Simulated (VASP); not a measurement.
# Mo2C (Pbcn) in VASP: a series of runs, part 2 of 2

VASP 6.6.1. The steps go on from the part before.

### 3 Relaxation of cell and atoms, LDA

This run uses another cell than the first one, of 12.05 Å³/atom, 0.973 times its volume.

The input, INCAR:

```
SYSTEM = Mo2C
ALGO     = Normal         ! electronic algorithm
EDIFF    = 1E-7           ! SCF threshold, eV
EDIFFG   = -0.005         ! ionic threshold
ENCUT    = 600            ! plane-wave cutoff, eV
GGA      = CA             ! functional
IBRION   = 2              ! ionic algorithm
ISIF     = 3              ! what is computed and relaxed
ISMEAR   = 1              ! smearing method
KPAR     = 4            
LASPH    = .TRUE.         ! aspherical terms in the spheres
LCHARG   = .FALSE.        ! write CHGCAR
LREAL    = .FALSE.        ! projectors in reciprocal space
LWAVE    = .FALSE.        ! write WAVECAR
NELM     = 80             ! most SCF steps
NSW      = 90             ! ionic steps
PREC     = Accurate       ! precision mode
SIGMA    = 0.1            ! smearing width, eV
```

The input, KPOINTS:

```
k-points
0
G
  8 6 8
  0 0 0
```

The input, POSCAR:

```
Mo2C                                    
1.0
    4.6885877116      0.0000000000      0.0000000000
    0.0000000000      5.9810825066      0.0000000000
   -0.0000000000      0.0000000000      5.1571567424
  Mo              C             
     8     4
Direct
     0.2453742408875541    0.1223756990112712    0.0795554143614752
     0.2546257591124458    0.3776243009887287    0.5795554143614751
     0.7453742408875540    0.3776243009887287    0.9204445856385249
     0.7546257591124460    0.1223756990112712    0.4204445856385249
     0.7546257591124460    0.8776243009887288    0.9204445856385249
     0.7453742408875540    0.6223756990112712    0.4204445856385249
     0.2546257591124458    0.6223756990112712    0.0795554143614752
     0.2453742408875541    0.8776243009887288    0.5795554143614751
     1.0000000000000000    0.3773372692211313    0.2500000000000000
     0.5000000000000000    0.1226627307788686    0.7500000000000000
     1.0000000000000000    0.6226627307788686    0.7500000000000000
     0.5000000000000000    0.8773372692211314    0.2500000000000000
```

Potentials or basis: VASP PAW LDA potentials, release 64 (Mo_sv, C).

Command:

```
cat potpaw_LDA.64/Mo_sv/POTCAR potpaw_LDA.64/C/POTCAR > POTCAR
mpirun -np 4 vasp_std > vasp.out
```

OUTCAR:

```text
SYSTEM = Mo2C
   EDIFF = 1E-7
   EDIFFG = -0.005
   ENCUT = 600
   GGA = CA
   IBRION = 2
   ISIF = 3
   ISMEAR = 1
   LASPH = .TRUE.
   LREAL = .FALSE.
   NELM = 80
   NSW = 90
   PREC = Accurate

 ion  position               nearest neighbor table
   1  0.245  0.122  0.080-  10 2.08  12 2.08   9 2.10   5 2.85   4 2.90   3 2.92   3 2.92   5 2.92
                             4 2.97   8 2.97   8 2.97   7 2.99   7 2.99   2 3.00   2 3.00
   2  0.255  0.378  0.580-   9 2.08  11 2.08  10 2.10   6 2.85   3 2.90   4 2.92   4 2.92   6 2.92
                             3 2.97   7 2.97   7 2.97   8 2.99   8 2.99   1 3.00   1 3.00
   3  0.745  0.378  0.920-   9 2.08  11 2.08  10 2.10   7 2.85   2 2.90   1 2.92   1 2.92   7 2.92
                             2 2.97   6 2.97   6 2.97   5 2.99   5 2.99   4 3.00   4 3.00
   4  0.755  0.122  0.420-  10 2.08  12 2.08   9 2.10   8 2.85   1 2.90   2 2.92   2 2.92   8 2.92
                             1 2.97   5 2.97   5 2.97   6 2.99   6 2.99   3 3.00   3 3.00
   5  0.755  0.878  0.920-  12 2.08  10 2.08  11 2.10   1 2.85   8 2.90   7 2.92   7 2.92   1 2.92
                             8 2.97   4 2.97   4 2.97   3 2.99   3 2.99   6 3.00   6 3.00
   6  0.745  0.622  0.420-  11 2.08   9 2.08  12 2.10   2 2.85   7 2.90   8 2.92   8 2.92   2 2.92
                             7 2.97   3 2.97   3 2.97   4 2.99   4 2.99   5 3.00   5 3.00
   7  0.255  0.622  0.080-  11 2.08   9 2.08  12 2.10   3 2.85   6 2.90   5 2.92   5 2.92   3 2.92
                             6 2.97   2 2.97   2 2.97   1 2.99   1 2.99   8 3.00   8 3.00
   8  0.245  0.878  0.580-  12 2.08  10 2.08  11 2.10   4 2.85   5 2.90   6 2.92   6 2.92   4 2.92
                             5 2.97   1 2.97   1 2.97   2 2.99   2 2.99   7 3.00   7 3.00
   9  0.000  0.377  0.250-   2 2.08   3 2.08   6 2.08   7 2.08   1 2.10   4 2.10
  10  0.500  0.123  0.750-   1 2.08   4 2.08   5 2.08   8 2.08   3 2.10   2 2.10
  11  0.000  0.623  0.750-   6 2.08   7 2.08   2 2.08   3 2.08   5 2.10   8 2.10
  12  0.500  0.877  0.250-   5 2.08   8 2.08   1 2.08   4 2.08   7 2.10   6 2.10

  LATTYP: Found a simple orthorhombic cell.
[... 302 lines left out ...]

 Free energy of the ion-electron system (eV)
  ---------------------------------------------------
  ext. energy  EPLUGINS =         0.00000000
  ---------------------------------------------------
  free energy    TOTEN  =      -139.90253511 eV

  energy without entropy =     -139.90187415  energy(sigma->0) =     -139.90231479

 E-fermi :  12.5210     XC(G=0): -13.6828

 val. band max:       12.5111143282   @ k =   0.2500   0.1667   0.2500
 cond. band min:      12.5401741612   @ k =   0.5000   0.5000   0.2500
 fundamental gap:      0.0290598330
 Fermi energy:        12.5210391138

 k-point     1 :       0.0000    0.0000    0.0000
  band No.  band energies     occupation
      1     -48.5647      2.00000
      2     -48.4245      2.00000
      3     -48.4218      2.00000
      4     -48.4105      2.00000
      5     -48.3880      2.00000
      6     -48.3641      2.00000
[... 1885 lines left out ...]
     75      14.6771      0.00000
     76      14.9304      0.00000

 [... further k-points ...]

------------------------ aborting loop because EDIFF is reached ----------------------------------------

  FORCE on cell =-STRESS in cart. coord.  units (eV):
  Direction    XX          YY          ZZ          XY          YZ          ZX
  --------------------------------------------------------------------------------------
  -------------------------------------------------------------------------------------
  Total        0.0238433      0.0378178      0.0112492      0.0000000      0.0000000      0.0000000
  in kB        0.2641964      0.4190417      0.1246470      0.0000000      0.0000000      0.0000000
  external PRESSURE =       0.2692950 kB  Pullay stress =       0.0000000 kB
[... 27 lines left out ...]
  FREE ENERGIE OF THE ION-ELECTRON SYSTEM (eV)
  ---------------------------------------------------
  free  energy   TOTEN  =      -139.9025351051 eV

  energy  without entropy=     -139.9018741530  energy(sigma->0) =     -139.90231479

 reached required accuracy - stopping structural energy minimisation
```

CONTCAR:

```text
Mo2C
   1.00000000000000
     4.6882655937374356    0.0000000000000000    0.0000000000000000
     0.0000000000000000    5.9810946510070604    0.0000000000000000
     0.0000000000000000    0.0000000000000000    5.1565222717193810
  Mo              C
     8     4
Direct
     0.2453625171209321    0.1223610506245486    0.0795604139067169
     0.2546374828790679    0.3776389493754514    0.5795604139067169
     0.7453625171209322    0.3776389493754514    0.9204395860932831
     0.7546374828790678    0.1223610506245486    0.4204395860932831
     0.7546374828790678    0.8776389493754515    0.9204395860932831
     0.7453625171209322    0.6223610506245485    0.4204395860932831
     0.2546374828790679    0.6223610506245485    0.0795604139067169
     0.2453625171209321    0.8776389493754515    0.5795604139067169
     0.0000000000000000    0.3773317088096954    0.2500000000000000
     0.5000000000000000    0.1226682911903046    0.7500000000000000
     0.0000000000000000    0.6226682911903046    0.7500000000000000
     0.5000000000000000    0.8773317088096954    0.2500000000000000

  0.00000000E+00  0.00000000E+00  0.00000000E+00
  0.00000000E+00  0.00000000E+00  0.00000000E+00
  0.00000000E+00  0.00000000E+00  0.00000000E+00
  0.00000000E+00  0.00000000E+00  0.00000000E+00
  0.00000000E+00  0.00000000E+00  0.00000000E+00
  0.00000000E+00  0.00000000E+00  0.00000000E+00
  0.00000000E+00  0.00000000E+00  0.00000000E+00
  0.00000000E+00  0.00000000E+00  0.00000000E+00
  0.00000000E+00  0.00000000E+00  0.00000000E+00
  0.00000000E+00  0.00000000E+00  0.00000000E+00
  0.00000000E+00  0.00000000E+00  0.00000000E+00
  0.00000000E+00  0.00000000E+00  0.00000000E+00
```

It took 5.8 min on 4 MPI ranks of Intel Xeon 6975P-C (Granite Rapids), shared host; peak memory 0.88 GiB.

Results:

- Free energy: -139.9025 eV
- Relaxed volume: 12.05 Å³/atom
- Relaxed cell: a = 4.688 Å, b = 5.981 Å, c = 5.157 Å, α = 90.00°, β = 90.00°, γ = 90.00°
- Space group after relaxing (to 0.05 Å): Pbcn (No. 60)
- Energy gained by relaxing: 0.0 meV/atom
- Ionic steps: 3
- Pressure after relaxing: 0.0 GPa
- Largest force after relaxing: 0.004 eV/Å
- Band gap on the k mesh: none (metal or under the smearing width)

Forces on the atoms (eV/Å):
```
Mo  -0.003 -0.003  0.001
Mo   0.003  0.003  0.001
Mo  -0.003  0.003 -0.001
Mo   0.003 -0.003 -0.001
Mo   0.003  0.003 -0.001
Mo  -0.003 -0.003 -0.001
Mo   0.003 -0.003  0.001
Mo  -0.003  0.003  0.001
C    0.000 -0.002  0.000
C    0.000  0.002  0.000
C    0.000  0.002  0.000
C    0.000 -0.002  0.000
```

Final structure:
```
Mo C
1.0
     4.68827    0.00000    0.00000
     0.00000    5.98109    0.00000
     0.00000    0.00000    5.15652
Mo C
8 4
Cartesian
  1.1503 0.7319 0.4103
  1.1938 2.2587 2.9885
  3.4945 2.2587 4.7463
  3.5379 0.7319 2.1680
  3.5379 5.2492 4.7463
  3.4945 3.7224 2.1680
  1.1938 3.7224 0.4103
  1.1503 5.2492 2.9885
  0.0000 2.2569 1.2891
  2.3441 0.7337 3.8674
  0.0000 3.7242 3.8674
  2.3441 5.2474 1.2891
```
